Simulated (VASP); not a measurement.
# YPt2 (Fd-3m) in VASP: single point with r2SCAN

Aim: the single point of YPt2 with r2SCAN.

All numbers are computed with VASP 6.6.1; they aren't measurements. Logs are shortened: lines on timing, memory, paths and dates and some standing lists are left out, and cuts for length are marked.

## 1. The cell of the first run

It takes space group Fd-3m (No. 227, cubic). Conventional cell: a = 7.631 Å, b = 7.631 Å, c = 7.631 Å, α = 90.00°, β = 90.00°, γ = 90.00°. Pt (site symmetry -3m) has 6 Pt at 2.70 Å and 6 Y at 3.16 Å within 3.6 Å. Within 4.2 Å of Y (site symmetry -43m) lie 12 Pt at 3.16 Å and 4 Y at 3.30 Å.

## 2. Single point, r2SCAN

POSCAR reads:

```
YPt2
1.0
    0.0000000000      3.8155660000      3.8155660000
    3.8155660000      0.0000000000      3.8155660000
    3.8155660000      3.8155660000      0.0000000000
Pt Y
4 2
Direct
    0.6250000000      0.6250000000      0.6250000000
    0.1250000000      0.6250000000      0.6250000000
    0.6250000000      0.6250000000      0.1250000000
    0.6250000000      0.1250000000      0.6250000000
    0.0000000000      0.0000000000      0.0000000000
    0.2500000000      0.2500000000      0.2500000000
```

INCAR.step1 reads:

```
PREC     = Accurate       # precision mode
ENCUT    = 520            # plane-wave cutoff, eV
ISMEAR   = -1             # smearing method
SIGMA    = 0.1            # smearing width, eV
LREAL    = F              # projectors in reciprocal space
LASPH    = T              # aspherical terms in the spheres
NELM     = 60             # most SCF steps
NBANDS   = 40             # bands
GGA      = PE             # functional
ALGO     = Normal         # electronic algorithm
EDIFF    = 1E-4           # SCF threshold, eV
LWAVE    = T              # write WAVECAR
LCHARG   = F              # write CHGCAR
```

INCAR.step2 reads:

```
PREC     = Accurate       # precision mode
ENCUT    = 520            # plane-wave cutoff, eV
EDIFF    = 1E-6           # SCF threshold, eV
ISMEAR   = -1             # smearing method
SIGMA    = 0.1            # smearing width, eV
LREAL    = F              # projectors in reciprocal space
LASPH    = T              # aspherical terms in the spheres
NELM     = 60             # most SCF steps
ALGO     = Normal         # electronic algorithm
ISIF     = 2              # what is computed and relaxed
LWAVE    = F              # write WAVECAR
LCHARG   = F              # write CHGCAR
METAGGA  = R2SCAN         # meta-GGA
LMIXTAU  = T            
NBANDS   = 40             # bands
ISTART   = 1
```

KPOINTS reads:

```
Automatic mesh
0
Gamma
  8 8 8
```

Potentials or basis: VASP PAW PBE potentials, release 64 (Pt, Y_sv).

Started as:

```
cat potpaw_PBE.64/Pt/POTCAR potpaw_PBE.64/Y_sv/POTCAR > POTCAR
cp INCAR.step1 INCAR
mpirun -np 1 vasp_std > vasp.out
cp INCAR.step2 INCAR
mpirun -np 1 vasp_std > vasp.out
```

OUTCAR:

```text
PREC = Accurate
   ENCUT = 520
   EDIFF = 1E-6
   ISMEAR = -1
   LREAL = F
   LASPH = T
   NELM = 60
   ISIF = 2
   METAGGA = R2SCAN
   ISTART = 1

 ion  position               nearest neighbor table
   1  0.625  0.625  0.625-   2 2.70   3 2.70   4 2.70   3 2.70   4 2.70   2 2.70   6 3.16   5 3.16
                             6 3.16   5 3.16   6 3.16   5 3.16
   2  0.125  0.625  0.625-   1 2.70   3 2.70   4 2.70   1 2.70   3 2.70   4 2.70   5 3.16   6 3.16
                             5 3.16   5 3.16   6 3.16   6 3.16
   3  0.625  0.625  0.125-   1 2.70   1 2.70   2 2.70   4 2.70   4 2.70   2 2.70   6 3.16   5 3.16
                             6 3.16   5 3.16   6 3.16   5 3.16
   4  0.625  0.125  0.625-   1 2.70   3 2.70   1 2.70   2 2.70   3 2.70   2 2.70   5 3.16   6 3.16
                             5 3.16   6 3.16   6 3.16   5 3.16
   5  0.000  0.000  0.000-   1 3.16   3 3.16   4 3.16   1 3.16   2 3.16   3 3.16   1 3.16   2 3.16
                             4 3.16   2 3.16   3 3.16   4 3.16   6 3.30   6 3.30   6 3.30   6 3.30
   6  0.250  0.250  0.250-   2 3.16   3 3.16   4 3.16   1 3.16   2 3.16   4 3.16   1 3.16   2 3.16
                             3 3.16   1 3.16   3 3.16   4 3.16   5 3.30   5 3.30   5 3.30   5 3.30

  LATTYP: Found a face centered cubic cell.
 ALAT       =     7.6311320000

  Lattice vectors:

 A1 = (   0.0000000000,   3.8155660000,   3.8155660000)
 A2 = (   3.8155660000,   0.0000000000,   3.8155660000)
 A3 = (   3.8155660000,   3.8155660000,   0.0000000000)

Analysis of symmetry for initial positions (statically):
=====================================================================
 Subroutine PRICEL returns:
 Original cell was already a primitive cell.

 Routine SETGRP: Setting up the symmetry group for a
 face centered cubic supercell.

 Subroutine GETGRP returns: Found 48 space group operations
 (whereof 24 operations were pure point group operations)
 out of a pool of 48 trial point group operations.

The static configuration has the point symmetry T_d .
 The point group associated with its full space group is O_h .

Analysis of symmetry for dynamics (positions and initial velocities):
=====================================================================
 Subroutine PRICEL returns:
 Original cell was already a primitive cell.

 Routine SETGRP: Setting up the symmetry group for a
 face centered cubic supercell.

 Subroutine GETGRP returns: Found 48 space group operations
 (whereof 24 operations were pure point group operations)
 out of a pool of 48 trial point group operations.

The dynamic configuration has the point symmetry T_d .
 The point group associated with its full space group is O_h .

 Subroutine INISYM returns: Found 48 space group operations
 (whereof 24 operations are pure point group operations),
 and found     1 'primitive' translations

----------------------------------------------------------------------------------------

                                     Primitive cell

  volume of cell :     111.0982

  direct lattice vectors                    reciprocal lattice vectors
     0.000000000  3.815566000  3.815566000    -0.131042157  0.131042157  0.131042157
     3.815566000  0.000000000  3.815566000     0.131042157 -0.131042157  0.131042157
     3.815566000  3.815566000  0.000000000     0.131042157  0.131042157 -0.131042157

  length of vectors
     5.396025185  5.396025185  5.396025185     0.226971674  0.226971674  0.226971674

  position of ions in fractional coordinates (direct lattice)
     0.625000000  0.625000000  0.625000000
     0.125000000  0.625000000  0.625000000
     0.625000000  0.625000000  0.125000000
     0.625000000  0.125000000  0.625000000
     0.000000000  0.000000000  0.000000000
     0.250000000  0.250000000  0.250000000

  ion indices of the primitive-cell ions
   primitive index   ion index
                 1           1
                 2           2
                 3           3
                 4           4
                 5           5
                 6           6

----------------------------------------------------------------------------------------

 KPOINTS: Automatic mesh

Automatic generation of k-mesh.
 Grid dimensions read from file:
 generate k-points for:    8    8    8

 Generating k-lattice:

  Cartesian coordinates                     Fractional coordinates (reciprocal lattice)
    -0.016380270  0.016380270  0.016380270     0.125000000  0.000000000  0.000000000
     0.016380270 -0.016380270  0.016380270     0.000000000  0.125000000  0.000000000
     0.016380270  0.016380270 -0.016380270     0.000000000  0.000000000  0.125000000

  Length of vectors
     0.028371459  0.028371459  0.028371459

  Shift w.r.t. Gamma in fractional coordinates (k-lattice)
     0.000000000  0.000000000  0.000000000

 Subroutine IBZKPT returns following result:
 ===========================================

 Found     29 irreducible k-points:

 Following reciprocal coordinates:
            Coordinates               Weight
  0.000000  0.000000  0.000000      1.000000
  0.125000  0.000000  0.000000      8.000000
  0.250000  0.000000  0.000000      8.000000
  0.375000  0.000000  0.000000      8.000000
  0.500000  0.000000  0.000000      4.000000
  0.125000  0.125000  0.000000      6.000000
[... 16 lines left out ...]
  0.500000  0.250000  0.125000     48.000000
 -0.375000  0.250000  0.125000     24.000000
 [... further k-points ...]
   k-points           NKPTS =     29   k-points in BZ     NKDIM =     29   number of bands    NBANDS=     40
   number of dos      NEDOS =    301   number of ions     NIONS =      6
   total plane-waves  NPLWV =  64000
   dimension x,y,z NGX =    40 NGY =   40 NGZ =   40
   dimension x,y,z NGXF=    80 NGYF=   80 NGZF=   80
   ions per type =               4   2
   NGX,Y,Z   is equivalent  to a cutoff of  12.32, 12.32, 12.32 a.u.
   NGXF,Y,Z  is equivalent  to a cutoff of  24.65, 24.65, 24.65 a.u.
 SYSTEM =  unknown system
   PREC   = accura    normal or accurate (medium, high low for compatibility)
   ISTART =      1    job   : 0-new  1-cont  2-samecut
   ICHARG =      0    charge: 1-file 2-atom 10-const
   ISPIN  =      1    spin polarized calculation?
   LNONCOLLINEAR =      F non collinear calculations
   LSORBIT =      F    spin-orbit coupling
   LASPH  =      T    aspherical Exc in radial PAW
   ENCUT  =  520.0 eV  38.22 Ry    6.18 a.u.  10.03 10.03 10.03*2*pi/ulx,y,z
   NELM   =     60;   NELMIN=  2; NELMDL=  0     # of ELM steps
   EDIFF  = 0.1E-05   stopping-criterion for ELM
   LREAL  =      F    real-space projection
   EDIFFG = 0.1E-04   stopping-criterion for IOM
   NSW    =      0    number of steps for IOM
   IBRION =     -1    ionic relax: 0-MD 1-quasi-New 2-CG
   NFREE  =      0    steps in history (QN), initial steepest desc. (CG)
   ISIF   =      2    stress and relaxation
   ISYM   =      2    0-nonsym 1-usesym 2-fastsym
   POTIM  = 0.5000    time-step for ionic-motion
   TEBEG  =    0.0;   TEEND  =   0.0 temperature during run
   PSTRESS=    0.0 pullay stress
   NELECT =      62.0000    total number of electrons
   NUPDOWN=      -1.0000    fix difference up-down
   EMIN   =  10.00;   EMAX   =-10.00  energy-range for DOS
   EFERMI =   0.00;   METHOD = LEGACY
   ISMEAR =    -1;   SIGMA  =   0.10  broadening in eV -4-tet -1-fermi 0-gaus
   EFERMI_NEDOS =   21; number of points for ismear=-14 and -15
   IALGO  =     38    algorithm
   IMIX   =      4    mixing-type and parameters
     AMIX     =   0.40;   BMIX     =  1.00
     AMIX_MAG =   1.60;   BMIX_MAG =  1.00
  volume/ion in A,a.u.               =      18.52       124.95
  Fermi-wavevector in a.u.,A,eV,Ry     =   1.347834  2.547037 24.717114  1.816657
  Thomas-Fermi vector in A             =   2.475552
   LORBIT       =      0    0 simple, 1 ext, 2 COOP (PROOUT), +10 PAW based schemes
   METAGGA = R2SCAN    functional components
   LHFCALC =     F    Hartree Fock is set to
   AEXX    =    0.0000 exact exchange contribution
   IVDW    =     0    specifies the selected vdW correction
   LEPSILON=     F    determine dielectric tensor
   LRPA    =     F    only Hartree local field effects (RPA)
 non-spin polarized calculation
  energy-cutoff  :      520.00
  volume of cell :      111.10
 maximum number of plane-waves:      3028
   NGX = 21   NGY = 21   NGZ = 21

 number of electron      61.9999999 magnetization

 Free energy of the ion-electron system (eV)
  ---------------------------------------------------
  ext. energy  EPLUGINS =         0.00000000
  ---------------------------------------------------
  free energy    TOTEN  =      -253.73995551 eV

  energy without entropy =     -253.63276999  energy(sigma->0) =     -253.68636275

 E-fermi :   8.3197     XC(G=0): -13.0584

 val. band max:        8.2858870397   @ k =  -0.1250   0.1250   0.0000
 cond. band min:       8.3405041837   @ k =   0.5000   0.1250   0.0000
 fundamental gap:      0.0546171439
 Fermi energy:         8.3196573188

 k-point     1 :       0.0000    0.0000    0.0000
  band No.  band energies     occupation
      1     -36.2123      2.00000
      2     -36.0944      2.00000
      3     -15.6898      2.00000
      4     -15.6898      2.00000
      5     -15.6898      2.00000
      6     -15.3662      2.00000
[... 32 lines left out ...]
     39      13.4544      0.00000
     40      13.4544      0.00000

 k-point     2 :       0.1250    0.0000    0.0000
  band No.  band energies     occupation
      1     -36.2089      2.00000
      2     -36.0978      2.00000
      3     -15.6944      2.00000
      4     -15.6944      2.00000
      5     -15.6874      2.00000
      6     -15.3715      2.00000
[... 32 lines left out ...]
     39      13.3353      0.00000
     40      13.3353      0.00000

 k-point     3 :       0.2500    0.0000    0.0000
  band No.  band energies     occupation
      1     -36.1997      2.00000
      2     -36.1069      2.00000
      3     -15.7047      2.00000
      4     -15.7047      2.00000
      5     -15.6876      2.00000
      6     -15.3779      2.00000
[... 32 lines left out ...]
     39      13.1487      0.00000
     40      13.1487      0.00000

 k-point     4 :       0.3750    0.0000    0.0000
  band No.  band energies     occupation
      1     -36.1882      2.00000
      2     -36.1182      2.00000
      3     -15.7143      2.00000
      4     -15.7143      2.00000
      5     -15.6966      2.00000
      6     -15.3745      2.00000
[... 32 lines left out ...]
     39      13.1595      0.00000
     40      13.1595      0.00000
[... 772 lines left out ...]
     39      12.5851      0.00000
     40      13.0609      0.00000

 k-point    23 :       0.5000    0.2500    0.1250
  band No.  band energies     occupation
      1     -36.1801      2.00000
      2     -36.1262      2.00000
      3     -15.7585      2.00000
      4     -15.7297      2.00000
      5     -15.6261      2.00000
      6     -15.4358      2.00000
[... 32 lines left out ...]
     39      12.2894      0.00000
     40      13.0572      0.00000

 k-point    24 :      -0.3750    0.2500    0.1250
  band No.  band energies     occupation
      1     -36.1736      2.00000
      2     -36.1326      2.00000
      3     -15.7666      2.00000
      4     -15.7341      2.00000
      5     -15.6208      2.00000
      6     -15.4401      2.00000
[... 32 lines left out ...]
     39      12.3956      0.00000
     40      13.0135      0.00000

 [... further k-points ...]

------------------------ aborting loop because EDIFF is reached ----------------------------------------

  FORCE on cell =-STRESS in cart. coord.  units (eV):
  Direction    XX          YY          ZZ          XY          YZ          ZX
  --------------------------------------------------------------------------------------
  -------------------------------------------------------------------------------------
  Total        0.9645147      0.9645147      0.9645147      0.0000000      0.0000000     -0.0000000
  in kB       13.9095320     13.9095320     13.9095320      0.0000000      0.0000000     -0.0000000
  external PRESSURE =      13.9095320 kB  Pullay stress =       0.0000000 kB

 VOLUME and BASIS-vectors are now :
 -----------------------------------------------------------------------------
  energy-cutoff  :      520.00
  volume of cell :      111.10
      direct lattice vectors                 reciprocal lattice vectors
     0.000000000  3.815566000  3.815566000    -0.131042157  0.131042157  0.131042157
     3.815566000  0.000000000  3.815566000     0.131042157 -0.131042157  0.131042157
     3.815566000  3.815566000  0.000000000     0.131042157  0.131042157 -0.131042157

 POSITION                                       TOTAL-FORCE (eV/Angst)
 -----------------------------------------------------------------------------------
      4.76946      4.76946      4.76946        -0.000000      0.000000     -0.000000
      4.76946      2.86167      2.86167        -0.000000      0.000000     -0.000000
      2.86167      2.86167      4.76946        -0.000000      0.000000     -0.000000
      2.86167      4.76946      2.86167        -0.000000      0.000000     -0.000000
      0.00000      0.00000      0.00000         0.000000     -0.000000     -0.000000
      1.90778      1.90778      1.90778        -0.000000      0.000000      0.000000
 -----------------------------------------------------------------------------------
    total drift:                                0.000000      0.000000      0.000000

  FREE ENERGIE OF THE ION-ELECTRON SYSTEM (eV)
  ---------------------------------------------------
  free  energy   TOTEN  =      -253.7399555104 eV

  energy  without entropy=     -253.6327699939  energy(sigma->0) =     -253.68636275
```

Wall time 9.9 min (1 thread of Intel Xeon Platinum 8488C (Sapphire Rapids), shared host); peak memory 0.34 GiB.

Results:

```
Free energy            : -253.7400 eV
Pressure               : 1.4 GPa
Band gap on the k mesh : zero (bands 31 and 32 overlap by 0.72 eV)
```

Levels at points of the mesh, in eV from the Fermi level:
| k point | band 28 | band 29 | band 30 | band 31 | band 32 | band 33 | band 34 | band 35 |
| --- | --- | --- | --- | --- | --- | --- | --- | --- |
| (0.00, 0.00, 0.00) | -1.07 | -0.47 | -0.47 | -0.47 | 0.56 | 0.56 | 0.56 | 0.63 |
| (0.50, 0.00, 0.00) | -1.67 | -1.67 | 0.50 | 0.56 | 0.64 | 0.64 | 1.20 | 1.20 |
| (0.50, 0.50, 0.00) | -1.89 | -1.84 | -1.84 | -0.12 | -0.12 | 1.91 | 1.91 | 2.31 |

Caveat: the PAW data sets were made with another functional, which shifts forces and pressure a little; spin-orbit coupling is left out, which moves the levels of the heavy elements.
